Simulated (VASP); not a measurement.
# SrHfN2 (R-3m) in VASP: further runs

Runs on SrHfN2. Level: r2SCAN. Tasks: single point.

Program: VASP 6.6.1. These are calculated values, not measurements. Logs are shortened: lines on timing, memory, paths and dates and some standing lists are left out, and cuts for length are marked.

**1. The cell of the first run**

It takes space group R-3m (No. 166, trigonal). The conventional cell has a = 3.297 Å, b = 3.297 Å, c = 17.498 Å, α = 90.00°, β = 90.00°, γ = 120.00°. Sr (site symmetry -3m) has 6 N at 2.59 Å and 6 Sr at 3.30 Å and 6 Hf at 3.48 Å within 3.5 Å. Hf (site symmetry -3m) has 6 N at 2.23 Å within 3.0 Å. Within 3.1 Å of N (site symmetry 3m) lie 3 Hf at 2.23 Å and 3 Sr at 2.59 Å and 3 N at 3.01 Å.

**2. Single point, r2SCAN**

Contents of POSCAR:

```
SrHfN2
1.0
    1.6486991158      0.9518768783      5.8325605820
   -1.6486991158      0.9518768783      5.8325605820
    0.0000000000     -1.9037537566      5.8325605820
Sr Hf N
1 1 2
Direct
    0.0000000000      0.0000000000      0.0000000000
    0.5000000000      0.5000000000      0.5000000000
    0.2333421695      0.2333421695      0.2333421695
    0.7666578305      0.7666578305      0.7666578305
```

Contents of INCAR.step1:

```
SYSTEM = SrHfN2
ALGO     = Normal         ! electronic algorithm
EDIFF    = 1E-4           ! SCF threshold, eV
ENCUT    = 520            ! plane-wave cutoff, eV
GGA      = PE             ! functional
ISMEAR   = 0              ! smearing method
LASPH    = .TRUE.         ! aspherical terms in the spheres
LCHARG   = .FALSE.        ! write CHGCAR
LREAL    = .FALSE.        ! projectors in reciprocal space
LWAVE    = .TRUE.         ! write WAVECAR
NBANDS   = 23             ! bands
NELM     = 100            ! most SCF steps
PREC     = Accurate       ! precision mode
SIGMA    = 0.01           ! smearing width, eV
```

Contents of INCAR.step2:

```
SYSTEM = SrHfN2
ALGO     = Normal         ! electronic algorithm
EDIFF    = 1E-6           ! SCF threshold, eV
ENCUT    = 520            ! plane-wave cutoff, eV
ISIF     = 2              ! what is computed and relaxed
ISMEAR   = 0              ! smearing method
ISTART   = 1            
LASPH    = .TRUE.         ! aspherical terms in the spheres
LCHARG   = .FALSE.        ! write CHGCAR
LMIXTAU  = .TRUE.       
LREAL    = .FALSE.        ! projectors in reciprocal space
LWAVE    = .FALSE.        ! write WAVECAR
METAGGA  = R2SCAN         ! meta-GGA
NBANDS   = 23             ! bands
NELM     = 100            ! most SCF steps
PREC     = Accurate       ! precision mode
SIGMA    = 0.01           ! smearing width, eV
```

Contents of KPOINTS:

```
k-points
0
G
  8 8 8
  0 0 0
```

Potentials or basis: VASP PAW PBE potentials, release 64 (Sr_sv, Hf_pv, N).

The run is started by

```console
cat potpaw_PBE.64/Sr_sv/POTCAR potpaw_PBE.64/Hf_pv/POTCAR potpaw_PBE.64/N/POTCAR > POTCAR
cp INCAR.step1 INCAR
mpirun -np 1 vasp_std > vasp.out
cp INCAR.step2 INCAR
mpirun -np 1 vasp_std > vasp.out
```

OUTCAR:

```text
SYSTEM = SrHfN2
   EDIFF = 1E-6
   ENCUT = 520
   ISIF = 2
   ISMEAR = 0
   ISTART = 1
   LASPH = .TRUE.
   LREAL = .FALSE.
   METAGGA = R2SCAN
   NELM = 100
   PREC = Accurate

 ion  position               nearest neighbor table
   1  0.000  0.000  0.000-   4 2.59   3 2.59   4 2.59   4 2.59   3 2.59   3 2.59   2 3.48   2 3.48
                             2 3.48   2 3.48   2 3.48   2 3.48
   2  0.500  0.500  0.500-   3 2.23   4 2.23   3 2.23   3 2.23   4 2.23   4 2.23   1 3.48   1 3.48
                             1 3.48   1 3.48   1 3.48   1 3.48
   3  0.233  0.233  0.233-   2 2.23   2 2.23   2 2.23   1 2.59   1 2.59   1 2.59
   4  0.767  0.767  0.767-   2 2.23   2 2.23   2 2.23   1 2.59   1 2.59   1 2.59

  LATTYP: Found a trigonal (rhomboedric) cell.
 ALAT       =     6.1353925146
 COS(alpha) =     0.8555797470

  Lattice vectors:

 A1 = (   1.6486991158,   0.9518768783,   5.8325605820)
 A2 = (  -1.6486991158,   0.9518768783,   5.8325605820)
 A3 = (   0.0000000000,  -1.9037537566,   5.8325605820)

Analysis of symmetry for initial positions (statically):
=====================================================================
 Subroutine PRICEL returns:
 Original cell was already a primitive cell.

 Routine SETGRP: Setting up the symmetry group for a
 trigonal (rhombohedral) supercell.

 Subroutine GETGRP returns: Found 12 space group operations
 (whereof 12 operations were pure point group operations)
 out of a pool of 12 trial point group operations.

The static configuration has the point symmetry D_3d.

Analysis of symmetry for dynamics (positions and initial velocities):
=====================================================================
 Subroutine PRICEL returns:
 Original cell was already a primitive cell.

 Routine SETGRP: Setting up the symmetry group for a
 trigonal (rhombohedral) supercell.

 Subroutine GETGRP returns: Found 12 space group operations
 (whereof 12 operations were pure point group operations)
 out of a pool of 12 trial point group operations.

The dynamic configuration has the point symmetry D_3d.

 Subroutine INISYM returns: Found 12 space group operations
 (whereof 12 operations are pure point group operations),
 and found     1 'primitive' translations

----------------------------------------------------------------------------------------

                                     Primitive cell

  volume of cell :      54.9203

[... 86 lines left out ...]
   ISPIN  =      1    spin polarized calculation?
   LNONCOLLINEAR =      F non collinear calculations
   LSORBIT =      F    spin-orbit coupling
   LASPH  =      T    aspherical Exc in radial PAW
   ENCUT  =  520.0 eV  38.22 Ry    6.18 a.u.  11.41 11.41 11.41*2*pi/ulx,y,z
   NELM   =    100;   NELMIN=  2; NELMDL=  0     # of ELM steps
   EDIFF  = 0.1E-05   stopping-criterion for ELM
   LREAL  =      F    real-space projection
   EDIFFG = 0.1E-04   stopping-criterion for IOM
   NSW    =      0    number of steps for IOM
   IBRION =     -1    ionic relax: 0-MD 1-quasi-New 2-CG
   NFREE  =      0    steps in history (QN), initial steepest desc. (CG)
   ISIF   =      2    stress and relaxation
   ISYM   =      2    0-nonsym 1-usesym 2-fastsym
   POTIM  = 0.5000    time-step for ionic-motion
   TEBEG  =    0.0;   TEEND  =   0.0 temperature during run
   PSTRESS=    0.0 pullay stress
   NELECT =      30.0000    total number of electrons
   NUPDOWN=      -1.0000    fix difference up-down
   EMIN   =  10.00;   EMAX   =-10.00  energy-range for DOS
   EFERMI =   0.00;   METHOD = LEGACY
   ISMEAR =     0;   SIGMA  =   0.01  broadening in eV -4-tet -1-fermi 0-gaus
   EFERMI_NEDOS =   21; number of points for ismear=-14 and -15
   IALGO  =     38    algorithm
   IMIX   =      4    mixing-type and parameters
     AMIX     =   0.40;   BMIX     =  1.00
     AMIX_MAG =   1.60;   BMIX_MAG =  1.00
  volume/ion in A,a.u.               =      13.73        92.66
  Fermi-wavevector in a.u.,A,eV,Ry     =   1.338251  2.528928 24.366900  1.790917
  Thomas-Fermi vector in A             =   2.466736
   LORBIT       =      0    0 simple, 1 ext, 2 COOP (PROOUT), +10 PAW based schemes
   METAGGA = R2SCAN    functional components
   LHFCALC =     F    Hartree Fock is set to
   AEXX    =    0.0000 exact exchange contribution
   IVDW    =     0    specifies the selected vdW correction
   LEPSILON=     F    determine dielectric tensor
   LRPA    =     F    only Hartree local field effects (RPA)
 non-spin polarized calculation
 Gauss-broadening in eV      SIGMA  =   0.01
  energy-cutoff  :      520.00
  volume of cell :       54.92
 maximum number of plane-waves:      1492
 NGX is ok and might be reduce to    48
   NGX = 23   NGY = 23   NGZ = 23

 number of electron      30.0000000 magnetization

 Free energy of the ion-electron system (eV)
  ---------------------------------------------------
  ext. energy  EPLUGINS =         0.00000000
  ---------------------------------------------------
  free energy    TOTEN  =       -85.09914646 eV

  energy without entropy =      -85.09914646  energy(sigma->0) =      -85.09914646

 E-fermi :   4.7280     XC(G=0): -12.1376

 val. band max:        4.6505991792   @ k =   0.0000   0.0000   0.0000
 cond. band min:       5.2280500036   @ k =   0.5000   0.5000   0.0000
 fundamental gap:      0.5774508243
 Fermi energy:         4.7279578738

 k-point     1 :       0.0000    0.0000    0.0000
  band No.  band energies     occupation
      1     -30.4627      2.00000
      2     -26.2868      2.00000
      3     -25.8767      2.00000
      4     -25.8767      2.00000
      5     -12.4849      2.00000
      6     -11.2724      2.00000
[... 613 lines left out ...]
     22      11.9208      0.00000
     23      12.5233      0.00000

 [... further k-points ...]
[... 5 lines left out ...]
  --------------------------------------------------------------------------------------
  -------------------------------------------------------------------------------------
  Total        2.1161640      2.1161640      2.2312925      0.0000000      0.0000000      0.0000000
  in kB       61.7343987     61.7343987     65.0930158      0.0000000      0.0000000      0.0000000
  external PRESSURE =      62.8539377 kB  Pullay stress =       0.0000000 kB

 VOLUME and BASIS-vectors are now :
 -----------------------------------------------------------------------------
  energy-cutoff  :      520.00
  volume of cell :       54.92
      direct lattice vectors                 reciprocal lattice vectors
     1.648699116  0.951876878  5.832560582     0.303269405  0.175092673  0.057150428
    -1.648699116  0.951876878  5.832560582    -0.303269405  0.175092673  0.057150428
     0.000000000 -1.903753757  5.832560582     0.000000000 -0.350185345  0.057150428

 POSITION                                       TOTAL-FORCE (eV/Angst)
 -----------------------------------------------------------------------------------
      0.00000      0.00000      0.00000        -0.000000      0.000000      0.000000
      0.00000      0.00000      8.74884         0.000000     -0.000000      0.000000
      0.00000      0.00000      4.08295        -0.000000     -0.000000     -0.154910
      0.00000      0.00000     13.41473        -0.000000     -0.000000      0.154910
 -----------------------------------------------------------------------------------
    total drift:                                0.000000      0.000000     -0.000000

  FREE ENERGIE OF THE ION-ELECTRON SYSTEM (eV)
  ---------------------------------------------------
  free  energy   TOTEN  =       -85.0991464646 eV

  energy  without entropy=      -85.0991464646  energy(sigma->0) =      -85.09914646
```

OUTCAR.step1:

```text
SYSTEM = SrHfN2
   EDIFF = 1E-4
   ENCUT = 520
   GGA = PE
   ISMEAR = 0
[... 856 lines left out ...]
      0.00000      0.00000      0.00000         0.000000     -0.000000      0.000000
      0.00000      0.00000      8.74884        -0.000000     -0.000000      0.000000
      0.00000      0.00000      4.08295        -0.000000      0.000000     -0.012210
      0.00000      0.00000     13.41473        -0.000000     -0.000000      0.012210
 -----------------------------------------------------------------------------------
    total drift:                                0.000000      0.000000     -0.000000

  FREE ENERGIE OF THE ION-ELECTRON SYSTEM (eV)
  ---------------------------------------------------
  free  energy   TOTEN  =       -33.6872007901 eV

  energy  without entropy=      -33.6872007901  energy(sigma->0) =      -33.68720079
```

Run time: 16 min. Hardware: 1 thread of Intel Xeon Platinum 8259CL at 2.50GHz (Skylake/Cascade Lake), shared host; peak memory 0.42 GiB.

Results:

```
Free energy            : -85.0991 eV
Pressure               : 6.3 GPa
Largest force          : 0.155 eV/Å
Band gap on the k mesh : 0.58 eV (least direct gap 1.15 eV)
```

Forces on the atoms (eV/Å):
```
Sr   0.000  0.000  0.000
Hf   0.000  0.000  0.000
N    0.000  0.000 -0.155
N    0.000  0.000  0.155
```

Stress tensor (GPa, compression positive):
```
6.17 0.00 0.00
0.00 6.17 0.00
0.00 0.00 6.51
```

Caveat: the cell stands under pressure; semilocal functionals underestimate gaps, and a narrow one can read as zero; the PAW data sets were made with another functional, which shifts forces and pressure a little; spin-orbit coupling is left out, which moves the levels of the heavy elements. A k mesh can miss the band edges.

**3. Single point, r2SCAN**

POSCAR is that of step 2.

Contents of INCAR.step1:

```
ALGO = Normal
EDIFF = 1E-4
ENCUT = 520
GGA = PE
ISMEAR = 0
LASPH = T
LCHARG = F
LREAL = F
LWAVE = T
NBANDS = 23
NELM = 80
PREC = Accurate
SIGMA = 0.01
```

Contents of INCAR.step2:

```
ALGO = Normal
EDIFF = 1E-6
ENCUT = 520
ISIF = 2
ISMEAR = 0
ISTART = 1
LASPH = T
LCHARG = F
LMIXTAU = T
LREAL = F
LWAVE = F
METAGGA = R2SCAN
NBANDS = 23
NELM = 80
PREC = Accurate
SIGMA = 0.01
```

Contents of KPOINTS:

```
k-points
0
Gamma
  8 8 8
```

Potentials or basis: VASP PAW PBE potentials, release 64 (Sr_sv, Hf_pv, N).

The run is started by

```console
cat potpaw_PBE.64/Sr_sv/POTCAR potpaw_PBE.64/Hf_pv/POTCAR potpaw_PBE.64/N/POTCAR > POTCAR
cp INCAR.step1 INCAR
mpirun -np 1 vasp_std > vasp.out
cp INCAR.step2 INCAR
mpirun -np 1 vasp_std > vasp.out
```

OUTCAR:

```text
EDIFF = 1E-6
   ENCUT = 520
   ISIF = 2
   ISMEAR = 0
   ISTART = 1
   LASPH = T
   LREAL = F
   METAGGA = R2SCAN
   NELM = 80
   PREC = Accurate

 ion  position               nearest neighbor table
   1  0.000  0.000  0.000-   4 2.59   3 2.59   4 2.59   4 2.59   3 2.59   3 2.59   2 3.48   2 3.48
                             2 3.48   2 3.48   2 3.48   2 3.48
   2  0.500  0.500  0.500-   3 2.23   4 2.23   3 2.23   3 2.23   4 2.23   4 2.23   1 3.48   1 3.48
                             1 3.48   1 3.48   1 3.48   1 3.48
   3  0.233  0.233  0.233-   2 2.23   2 2.23   2 2.23   1 2.59   1 2.59   1 2.59
   4  0.767  0.767  0.767-   2 2.23   2 2.23   2 2.23   1 2.59   1 2.59   1 2.59

  LATTYP: Found a trigonal (rhomboedric) cell.
 ALAT       =     6.1353925146
 COS(alpha) =     0.8555797470

  Lattice vectors:

 A1 = (   1.6486991158,   0.9518768783,   5.8325605820)
 A2 = (  -1.6486991158,   0.9518768783,   5.8325605820)
 A3 = (   0.0000000000,  -1.9037537566,   5.8325605820)

Analysis of symmetry for initial positions (statically):
=====================================================================
 Subroutine PRICEL returns:
 Original cell was already a primitive cell.

 Routine SETGRP: Setting up the symmetry group for a
 trigonal (rhombohedral) supercell.

 Subroutine GETGRP returns: Found 12 space group operations
 (whereof 12 operations were pure point group operations)
 out of a pool of 12 trial point group operations.

The static configuration has the point symmetry D_3d.

Analysis of symmetry for dynamics (positions and initial velocities):
=====================================================================
 Subroutine PRICEL returns:
 Original cell was already a primitive cell.

 Routine SETGRP: Setting up the symmetry group for a
 trigonal (rhombohedral) supercell.

 Subroutine GETGRP returns: Found 12 space group operations
 (whereof 12 operations were pure point group operations)
[... 120 lines left out ...]
   EFERMI =   0.00;   METHOD = LEGACY
   ISMEAR =     0;   SIGMA  =   0.01  broadening in eV -4-tet -1-fermi 0-gaus
   EFERMI_NEDOS =   21; number of points for ismear=-14 and -15
   IALGO  =     38    algorithm
   IMIX   =      4    mixing-type and parameters
     AMIX     =   0.40;   BMIX     =  1.00
     AMIX_MAG =   1.60;   BMIX_MAG =  1.00
  volume/ion in A,a.u.               =      13.73        92.66
  Fermi-wavevector in a.u.,A,eV,Ry     =   1.338251  2.528928 24.366900  1.790917
  Thomas-Fermi vector in A             =   2.466736
   LORBIT       =      0    0 simple, 1 ext, 2 COOP (PROOUT), +10 PAW based schemes
   METAGGA = R2SCAN    functional components
   LHFCALC =     F    Hartree Fock is set to
   AEXX    =    0.0000 exact exchange contribution
   IVDW    =     0    specifies the selected vdW correction
   LEPSILON=     F    determine dielectric tensor
   LRPA    =     F    only Hartree local field effects (RPA)
 non-spin polarized calculation
 Gauss-broadening in eV      SIGMA  =   0.01
  energy-cutoff  :      520.00
  volume of cell :       54.92
 maximum number of plane-waves:      1492
 NGX is ok and might be reduce to    48
   NGX = 23   NGY = 23   NGZ = 23

 number of electron      30.0000000 magnetization

 Free energy of the ion-electron system (eV)
  ---------------------------------------------------
  ext. energy  EPLUGINS =         0.00000000
  ---------------------------------------------------
  free energy    TOTEN  =       -85.09914646 eV

  energy without entropy =      -85.09914646  energy(sigma->0) =      -85.09914646

 E-fermi :   4.7280     XC(G=0): -12.1376

 val. band max:        4.6505991792   @ k =   0.0000   0.0000   0.0000
 cond. band min:       5.2280500036   @ k =   0.5000   0.5000   0.0000
 fundamental gap:      0.5774508243
 Fermi energy:         4.7279578738

 k-point     1 :       0.0000    0.0000    0.0000
  band No.  band energies     occupation
      1     -30.4627      2.00000
      2     -26.2868      2.00000
      3     -25.8767      2.00000
      4     -25.8767      2.00000
      5     -12.4849      2.00000
      6     -11.2724      2.00000
[... 613 lines left out ...]
     22      11.9208      0.00000
     23      12.5233      0.00000

 [... further k-points ...]
[... 5 lines left out ...]
  --------------------------------------------------------------------------------------
  -------------------------------------------------------------------------------------
  Total        2.1161640      2.1161640      2.2312925      0.0000000      0.0000000      0.0000000
  in kB       61.7343987     61.7343987     65.0930158      0.0000000      0.0000000      0.0000000
  external PRESSURE =      62.8539377 kB  Pullay stress =       0.0000000 kB

 VOLUME and BASIS-vectors are now :
 -----------------------------------------------------------------------------
  energy-cutoff  :      520.00
  volume of cell :       54.92
      direct lattice vectors                 reciprocal lattice vectors
     1.648699116  0.951876878  5.832560582     0.303269405  0.175092673  0.057150428
    -1.648699116  0.951876878  5.832560582    -0.303269405  0.175092673  0.057150428
     0.000000000 -1.903753757  5.832560582     0.000000000 -0.350185345  0.057150428

 POSITION                                       TOTAL-FORCE (eV/Angst)
 -----------------------------------------------------------------------------------
      0.00000      0.00000      0.00000        -0.000000      0.000000      0.000000
      0.00000      0.00000      8.74884         0.000000     -0.000000      0.000000
      0.00000      0.00000      4.08295        -0.000000     -0.000000     -0.154910
      0.00000      0.00000     13.41473        -0.000000     -0.000000      0.154910
 -----------------------------------------------------------------------------------
    total drift:                                0.000000      0.000000     -0.000000

  FREE ENERGIE OF THE ION-ELECTRON SYSTEM (eV)
  ---------------------------------------------------
  free  energy   TOTEN  =       -85.0991464646 eV

  energy  without entropy=      -85.0991464646  energy(sigma->0) =      -85.09914646
```

OUTCAR.step1:

```text
EDIFF = 1E-4
   ENCUT = 520
   GGA = PE
   ISMEAR = 0
[... 856 lines left out ...]
      0.00000      0.00000      0.00000         0.000000     -0.000000      0.000000
      0.00000      0.00000      8.74884        -0.000000     -0.000000      0.000000
      0.00000      0.00000      4.08295        -0.000000      0.000000     -0.012210
      0.00000      0.00000     13.41473        -0.000000     -0.000000      0.012210
 -----------------------------------------------------------------------------------
    total drift:                                0.000000      0.000000     -0.000000

  FREE ENERGIE OF THE ION-ELECTRON SYSTEM (eV)
  ---------------------------------------------------
  free  energy   TOTEN  =       -33.6872007901 eV

  energy  without entropy=      -33.6872007901  energy(sigma->0) =      -33.68720079
```

Run time: 17 min. Hardware: 1 thread of Intel Xeon Platinum 8259CL at 2.50GHz (Skylake/Cascade Lake), shared host; peak memory 0.42 GiB.

Results:

```
Free energy            : -85.0991 eV
Pressure               : 6.3 GPa
Largest force          : 0.155 eV/Å
Band gap on the k mesh : 0.58 eV (least direct gap 1.15 eV)
```

Forces on the atoms (eV/Å):
```
Sr   0.000  0.000  0.000
Hf   0.000  0.000  0.000
N    0.000  0.000 -0.155
N    0.000  0.000  0.155
```

Stress tensor (GPa, compression positive):
```
6.17 0.00 0.00
0.00 6.17 0.00
0.00 0.00 6.51
```

Levels at points of the mesh, in eV from the valence-band top:
| k point | band 13 | band 14 | band 15 | band 16 | band 17 | band 18 |
| --- | --- | --- | --- | --- | --- | --- |
| (0.00, 0.00, 0.00) | -0.19 | 0.00 | 0.00 | 2.89 | 3.53 | 3.53 |
| (0.50, 0.00, 0.00) | -1.93 | -1.90 | -1.27 | 2.71 | 2.80 | 6.03 |
| (0.50, 0.50, 0.00) | -2.07 | -0.70 | -0.58 | 0.58 | 5.63 | 6.12 |
| (0.50, 0.50, 0.50) | -1.91 | -0.51 | -0.51 | 3.57 | 3.96 | 3.96 |

Caveat: the cell stands under pressure; semilocal functionals underestimate gaps, and a narrow one can read as zero; the PAW data sets were made with another functional, which shifts forces and pressure a little; spin-orbit coupling is left out, which moves the levels of the heavy elements. A k mesh can miss the band edges.
